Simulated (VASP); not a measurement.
# CoSi32 (a cell with a defect) in VASP: single point with PBE

Aim: the single point of CoSi32 (a cell with a defect) with PBE.

Program: VASP 6.6.1. These are calculated values, not measurements. Logs are shortened: lines on timing, memory, paths and dates and some standing lists are left out, and cuts for length are marked.

**1. The cell of the first run**

The cell holds a defect, 33 atoms: a = 9.474 Å, b = 9.474 Å, c = 9.474 Å, α = 109.47°, β = 109.47°, γ = 109.47°.

**2. Single point, PBE**

INCAR

```
PREC = Accurate
ENCUT = 520
EDIFF = 1E-6
ISMEAR = -1
SIGMA = 0.01
LREAL = Auto
LASPH = True
NELM = 120
ALGO = Normal
ISIF = 2
LWAVE = False
LCHARG = True
GGA = PE
LELF = True
LVHAR = True
NBANDS = 90
GGA_COMPAT = False
```

KPOINTS

```
Automatic mesh
0
Gamma
  1 1 1
  0.25 0.25 0.25
```

POSCAR

```
CoSi32
1.0
   -5.4697269700      5.4697269700      5.4697269700
    5.4697269700     -5.4697269700      5.4697269700
    5.4697269700      5.4697269700     -5.4697269700
Si Co
32 1
Direct
    0.0024206881      0.0012669056      0.2513070298
   -0.0003862365      0.2508452283     -0.0007221305
   -0.0006601178      0.4996860537      0.7497062148
    0.0027967459      0.7524628906      0.5009157895
    0.2516790158      0.0016777876      0.0024581023
    0.2522519614      0.2511873348      0.7501815337
    0.2515140192      0.5026477974      0.5001255979
    0.2471489043      0.7478334730      0.2467255400
    0.5009329798      0.0009213015      0.7545843988
    0.5010220342      0.2567067980      0.5009906368
    0.5011678082      0.5031333485      0.2509838249
    0.5009165586      0.7524485963      0.0017941236
    0.7552129641      0.0011162790      0.5002078147
    0.7503111033      0.2511441580      0.2517265387
    0.7501341181      0.4997844856     -0.0010986048
    0.7506630564      0.7527599336      0.7500869359
    0.0030925838      0.0018628062      0.5010644410
    0.0006442004      0.2510830356      0.2504734621
   -0.0002931921      0.5001168001     -0.0007241055
    0.0011514902      0.7513272054      0.7507055902
    0.2535143976      0.0021570688      0.2533797794
    0.2510060656      0.2515735414      0.0006166376
    0.2511391531      0.5016475146      0.7504147885
    0.2533077639      0.7536116672      0.5006904419
    0.5011169448      0.0020842969      0.0025355262
    0.5010250983      0.2490817935      0.7481066908
    0.5014019547      0.5039401324      0.5005095746
    0.5010219185      0.7537497464      0.2524555737
    0.7489850071      0.0018235797      0.7484324881
    0.7483428140      0.2489538874      0.5005524805
    0.7513171604      0.5018070819      0.2506760530
    0.7508959143      0.7514169759      0.0004279269
    0.5022072100      0.0040036974      0.5013746085
```

Potentials or basis: VASP PAW PBE potentials, release 64 (Si, Co).

Started as:

```
$ cat potpaw_PBE.64/Si/POTCAR potpaw_PBE.64/Co/POTCAR > POTCAR
$ mpirun -np 1 vasp_std > vasp.out
```

OUTCAR:

```text
PREC = Accurate
   ENCUT = 520
   EDIFF = 1E-6
   ISMEAR = -1
   LREAL = Auto
   LASPH = True
   NELM = 120
   ISIF = 2
   GGA = PE

 ion  position               nearest neighbor table
   1  0.002  0.001  0.251-  17 2.36  21 2.37  18 2.38  32 2.38
   2  1.000  0.251  0.999-  19 2.36  29 2.37  22 2.38  18 2.38
   3  0.999  0.500  0.750-  19 2.36  30 2.37  20 2.38  23 2.38
   4  0.003  0.752  0.501-  17 2.36  24 2.37  20 2.38  31 2.38
   5  0.252  0.002  0.002-  25 2.36  21 2.37  22 2.38  20 2.38
   6  0.252  0.251  0.750-  17 2.36  26 2.37  22 2.38  23 2.38
   7  0.252  0.503  0.500-  27 2.36  24 2.37  18 2.38  23 2.38
   8  0.247  0.748  0.247-  19 2.35  24 2.37  28 2.37  21 2.37  33 2.42
   9  0.501  0.001  0.755-  25 2.34  24 2.37  29 2.37  26 2.37  33 2.41
  10  0.501  0.257  0.501-  27 2.34  26 2.37  21 2.37  30 2.37  33 2.40
  11  0.501  0.503  0.251-  27 2.36  28 2.37  31 2.38  22 2.38
  12  0.501  0.752  0.002-  25 2.36  28 2.37  23 2.37  32 2.38
  13  0.755  0.001  0.500-  17 2.34  28 2.37  30 2.37  29 2.37  33 2.41
  14  0.750  0.251  0.252-  25 2.36  30 2.37  31 2.37  18 2.38
  15  0.750  0.500  0.999-  19 2.36  26 2.37  31 2.38  32 2.38
  16  0.751  0.753  0.750-  27 2.36  29 2.37  32 2.38  20 2.38
  17  0.003  0.002  0.501-  13 2.34   6 2.36   4 2.36   1 2.36
  18  0.001  0.251  0.250-   1 2.38   7 2.38  14 2.38   2 2.38
  19  1.000  0.500  0.999-   8 2.35   2 2.36   3 2.36  15 2.36
  20  0.001  0.751  0.751-   3 2.38   4 2.38  16 2.38   5 2.38
  21  0.254  0.002  0.253-  10 2.37   8 2.37   1 2.37   5 2.37  33 2.71
  22  0.251  0.252  0.001-  11 2.38   2 2.38   6 2.38   5 2.38
  23  0.251  0.502  0.750-  12 2.37   7 2.38   6 2.38   3 2.38
  24  0.253  0.754  0.501-   9 2.37   8 2.37   7 2.37   4 2.37  33 2.73
  25  0.501  0.002  0.003-   9 2.34  14 2.36   5 2.36  12 2.36
  26  0.501  0.249  0.748-  10 2.37   6 2.37  15 2.37   9 2.37  33 2.70
  27  0.501  0.504  0.501-  10 2.34  11 2.36  16 2.36   7 2.36
  28  0.501  0.754  0.252-  13 2.37   8 2.37  11 2.37  12 2.37  33 2.72
  29  0.749  0.002  0.748-   9 2.37  13 2.37   2 2.37  16 2.37  33 2.71
  30  0.748  0.249  0.501-  13 2.37  10 2.37  14 2.37   3 2.37  33 2.69
  31  0.751  0.502  0.251-  14 2.37  11 2.38  15 2.38   4 2.38
  32  0.751  0.751  0.000-  16 2.38   1 2.38  12 2.38  15 2.38
  33  0.502  0.004  0.501-  10 2.40  13 2.41   9 2.41   8 2.42  30 2.69  26 2.70  21 2.71  29 2.71
                            28 2.72  24 2.73

  LATTYP: Found a body centered cubic cell.
 ALAT       =    10.9394539400

  Lattice vectors:

 A1 = (  -5.4697269700,   5.4697269700,   5.4697269700)
 A2 = (   5.4697269700,  -5.4697269700,   5.4697269700)
 A3 = (   5.4697269700,   5.4697269700,  -5.4697269700)

Analysis of symmetry for initial positions (statically):
=====================================================================
 Subroutine PRICEL returns:
 Original cell was already a primitive cell.

 Routine SETGRP: Setting up the symmetry group for a
 body centered cubic supercell.

 Subroutine GETGRP returns: Found  1 space group operations
 (whereof  1 operations were pure point group operations)
 out of a pool of 48 trial point group operations.

The static configuration has the point symmetry C_1 .

Analysis of symmetry for dynamics (positions and initial velocities):
=====================================================================
 Subroutine PRICEL returns:
 Original cell was already a primitive cell.

 Routine SETGRP: Setting up the symmetry group for a
 body centered cubic supercell.

 Subroutine GETGRP returns: Found  1 space group operations
 (whereof  1 operations were pure point group operations)
 out of a pool of 48 trial point group operations.

The dynamic configuration has the point symmetry C_1 .

 Subroutine INISYM returns: Found  1 space group operations
 (whereof  1 operations are pure point group operations),
 and found     1 'primitive' translations

----------------------------------------------------------------------------------------

                                     Primitive cell

  volume of cell :     654.5713

  direct lattice vectors                    reciprocal lattice vectors
    -5.469726970  5.469726970  5.469726970     0.000000000  0.091412241  0.091412241
     5.469726970 -5.469726970  5.469726970     0.091412241  0.000000000  0.091412241
     5.469726970  5.469726970 -5.469726970     0.091412241  0.091412241  0.000000000

  length of vectors
     9.473845016  9.473845016  9.473845016     0.129276431  0.129276431  0.129276431

  position of ions in fractional coordinates (direct lattice)
     0.002420688  0.001266906  0.251307030
     0.999613764  0.250845228  0.999277869
     0.999339882  0.499686054  0.749706215
     0.002796746  0.752462891  0.500915789
     0.251679016  0.001677788  0.002458102
     0.252251961  0.251187335  0.750181534
[... 25 lines left out ...]
     0.750895914  0.751416976  0.000427927
     0.502207210  0.004003697  0.501374609

  ion indices of the primitive-cell ions
   primitive index   ion index
                 1           1
                 2           2
                 3           3
                 4           4
                 5           5
                 6           6
[... 25 lines left out ...]
                32          32
                33          33

----------------------------------------------------------------------------------------

 KPOINTS: Automatic mesh

Automatic generation of k-mesh.
 Grid dimensions read from file:
 generate k-points for:    1    1    1

 Generating k-lattice:

  Cartesian coordinates                     Fractional coordinates (reciprocal lattice)
     0.000000000  0.091412241  0.091412241     1.000000000  0.000000000  0.000000000
     0.091412241  0.000000000  0.091412241     0.000000000  1.000000000  0.000000000
     0.091412241  0.091412241  0.000000000     0.000000000  0.000000000  1.000000000

  Length of vectors
     0.129276431  0.129276431  0.129276431

  Shift w.r.t. Gamma in fractional coordinates (k-lattice)
     0.250000000  0.250000000  0.250000000

 Subroutine IBZKPT returns following result:
 ===========================================

 Found      1 irreducible k-points:

 Following reciprocal coordinates:
            Coordinates               Weight
  0.250000  0.250000  0.250000      2.000000
   k-points           NKPTS =      1   k-points in BZ     NKDIM =      1   number of bands    NBANDS=     90
   number of dos      NEDOS =    301   number of ions     NIONS =     33
   total plane-waves  NPLWV = 343000
   dimension x,y,z NGX =    70 NGY =   70 NGZ =   70
   dimension x,y,z NGXF=   140 NGYF=  140 NGZF=  140
   ions per type =              32   1
   NGX,Y,Z   is equivalent  to a cutoff of  12.28, 12.28, 12.28 a.u.
   NGXF,Y,Z  is equivalent  to a cutoff of  24.57, 24.57, 24.57 a.u.
 SYSTEM =  unknown system
   PREC   = accura    normal or accurate (medium, high low for compatibility)
   ISTART =      0    job   : 0-new  1-cont  2-samecut
   ICHARG =      2    charge: 1-file 2-atom 10-const
   ISPIN  =      1    spin polarized calculation?
   LNONCOLLINEAR =      F non collinear calculations
   LSORBIT =      F    spin-orbit coupling
   LASPH  =      T    aspherical Exc in radial PAW
   ENCUT  =  520.0 eV  38.22 Ry    6.18 a.u.  17.62 17.62 17.62*2*pi/ulx,y,z
   NELM   =    120;   NELMIN=  2; NELMDL= -5     # of ELM steps
   EDIFF  = 0.1E-05   stopping-criterion for ELM
   LREAL  =      T    real-space projection
   EDIFFG = 0.1E-04   stopping-criterion for IOM
   NSW    =      0    number of steps for IOM
   IBRION =     -1    ionic relax: 0-MD 1-quasi-New 2-CG
   NFREE  =      0    steps in history (QN), initial steepest desc. (CG)
   ISIF   =      2    stress and relaxation
   ISYM   =      2    0-nonsym 1-usesym 2-fastsym
   POTIM  = 0.5000    time-step for ionic-motion
   TEBEG  =    0.0;   TEEND  =   0.0 temperature during run
   PSTRESS=    0.0 pullay stress
   NELECT =     137.0000    total number of electrons
   NUPDOWN=      -1.0000    fix difference up-down
   EMIN   =  10.00;   EMAX   =-10.00  energy-range for DOS
   EFERMI =   0.00;   METHOD = LEGACY
   ISMEAR =    -1;   SIGMA  =   0.01  broadening in eV -4-tet -1-fermi 0-gaus
   EFERMI_NEDOS =   21; number of points for ismear=-14 and -15
   IALGO  =     38    algorithm
   IMIX   =      4    mixing-type and parameters
     AMIX     =   0.40;   BMIX     =  1.00
     AMIX_MAG =   1.60;   BMIX_MAG =  1.00
  volume/ion in A,a.u.               =      19.84       133.86
  Fermi-wavevector in a.u.,A,eV,Ry     =   0.971992  1.836799 12.854356  0.944769
  Thomas-Fermi vector in A             =   2.102254
   LORBIT       =      0    0 simple, 1 ext, 2 COOP (PROOUT), +10 PAW based schemes
   GGA     = PE    functional components
   LHFCALC =     F    Hartree Fock is set to
   AEXX    =    0.0000 exact exchange contribution
   IVDW    =     0    specifies the selected vdW correction
   LEPSILON=     F    determine dielectric tensor
   LRPA    =     F    only Hartree local field effects (RPA)
 non-spin polarized calculation
  energy-cutoff  :      520.00
  volume of cell :      654.57
 maximum number of plane-waves:     17604
 NGX is ok and might be reduce to    70
   NGX = 35   NGY = 35   NGZ = 35

 number of electron     137.0000004 magnetization

 Free energy of the ion-electron system (eV)
  ---------------------------------------------------
  ext. energy  EPLUGINS =         0.00000000
  ---------------------------------------------------
  free energy    TOTEN  =      -176.60466255 eV

  energy without entropy =     -176.58217245  energy(sigma->0) =     -176.59341750

 E-fermi :   5.9917     XC(G=0):  -9.4469

 val. band max:        5.9810241972   @ k =   0.2500   0.2500   0.2500
 cond. band min:       6.8673558630   @ k =   0.2500   0.2500   0.2500
 fundamental gap:      0.8863316658
 Fermi energy:         5.9917156377

 k-point     1 :       0.2500    0.2500    0.2500
  band No.  band energies     occupation
      1      -5.4831      2.00000
      2      -5.2007      2.00000
      3      -5.1991      2.00000
      4      -5.1976      2.00000
      5      -3.5357      2.00000
      6      -3.5009      2.00000
[... 72 lines left out ...]
     79       7.5024      0.00000
     80       7.5033      0.00000
 [bands above 80 left out]

------------------------ aborting loop because EDIFF is reached ----------------------------------------

  FORCE on cell =-STRESS in cart. coord.  units (eV):
  Direction    XX          YY          ZZ          XY          YZ          ZX
  --------------------------------------------------------------------------------------
  -------------------------------------------------------------------------------------
  Total       -0.1351290     -0.1466293     -0.1490512     -0.0240994     -0.0237731      0.0219524
  in kB       -0.3307518     -0.3589008     -0.3648289     -0.0589874     -0.0581889      0.0537323
  external PRESSURE =      -0.3514938 kB  Pullay stress =       0.0000000 kB

 VOLUME and BASIS-vectors are now :
 -----------------------------------------------------------------------------
  energy-cutoff  :      520.00
  volume of cell :      654.57
      direct lattice vectors                 reciprocal lattice vectors
    -5.469726970  5.469726970  5.469726970     0.000000000  0.091412241  0.091412241
     5.469726970 -5.469726970  5.469726970     0.091412241  0.000000000  0.091412241
     5.469726970  5.469726970 -5.469726970     0.091412241  0.091412241  0.000000000

 POSITION                                       TOTAL-FORCE (eV/Angst)
 -----------------------------------------------------------------------------------
      1.36827      1.38089     -1.35441         0.006767     -0.004092     -0.003518
      1.37022      9.56134      1.37389        -0.001394      0.000560     -0.002240
      1.36772      6.83366      4.09857        -0.009122      0.002556      0.005651
      6.84034     -1.36060      1.39119        -0.003417     -0.002444     -0.006690
     -1.35399      1.38088      1.37235        -0.011403     -0.009613      0.004315
      4.09746      4.10911     -1.34961         0.001794     -0.002051     -0.000826
[... 25 lines left out ...]
      0.00519     -0.00051      8.21490        -0.000595      0.005307     -0.005791
      0.01735      5.46742      0.02645        -0.002105      0.001131     -0.002449
 -----------------------------------------------------------------------------------
    total drift:                               -0.008027     -0.002296     -0.002217

  FREE ENERGIE OF THE ION-ELECTRON SYSTEM (eV)
  ---------------------------------------------------
  free  energy   TOTEN  =      -176.6046625541 eV

  energy  without entropy=     -176.5821724530  energy(sigma->0) =     -176.59341750
```

It took 6.3 min on 1 thread of Intel Xeon (Emerald Rapids), shared host; peak memory 0.68 GiB.

Results:

| Property | Result |
| --- | --- |
| Free energy | -176.6047 eV |
| Pressure | 0.0 GPa |
| Largest force | 0.027 eV/Å |
| Band gap on the k mesh | zero (an odd number of electrons rules out a gap without spin polarisation) |

Forces on the atoms (eV/Å):
```
Si   0.007 -0.004 -0.004
Si  -0.001  0.001 -0.002
Si  -0.009  0.003  0.006
Si  -0.003 -0.002 -0.007
Si  -0.011 -0.010  0.004
Si   0.002 -0.002 -0.001
Si   0.007  0.008  0.000
Si   0.003  0.014  0.001
Si   0.022 -0.006  0.014
Si  -0.016 -0.010  0.008
Si   0.000  0.002  0.000
Si   0.001  0.009  0.004
Si   0.015  0.003 -0.008
Si  -0.004  0.011  0.001
Si   0.003 -0.001  0.009
Si  -0.003  0.005  0.000
Si  -0.013 -0.009 -0.001
Si   0.002 -0.001  0.013
Si   0.001 -0.013  0.000
Si   0.013 -0.002  0.006
Si  -0.009  0.008 -0.001
Si  -0.001  0.004 -0.003
Si   0.004 -0.006 -0.011
Si  -0.008 -0.015  0.004
Si  -0.019 -0.004 -0.010
Si   0.002  0.017 -0.007
Si   0.005 -0.001 -0.019
Si   0.008 -0.004  0.001
Si  -0.007 -0.007  0.006
Si   0.008  0.006  0.005
Si   0.005 -0.002  0.000
Si  -0.001  0.005 -0.006
Co  -0.002  0.001 -0.002
```

Caveat: the k points lie up to 0.81 Å⁻¹ apart, too coarse for converged energies and pressures of a metal; an odd number of electrons without spin polarisation forces a metal; a magnetic or distorted state may lie lower.

The gap in the log of VASP goes by the Fermi energy; the results here count the filled bands.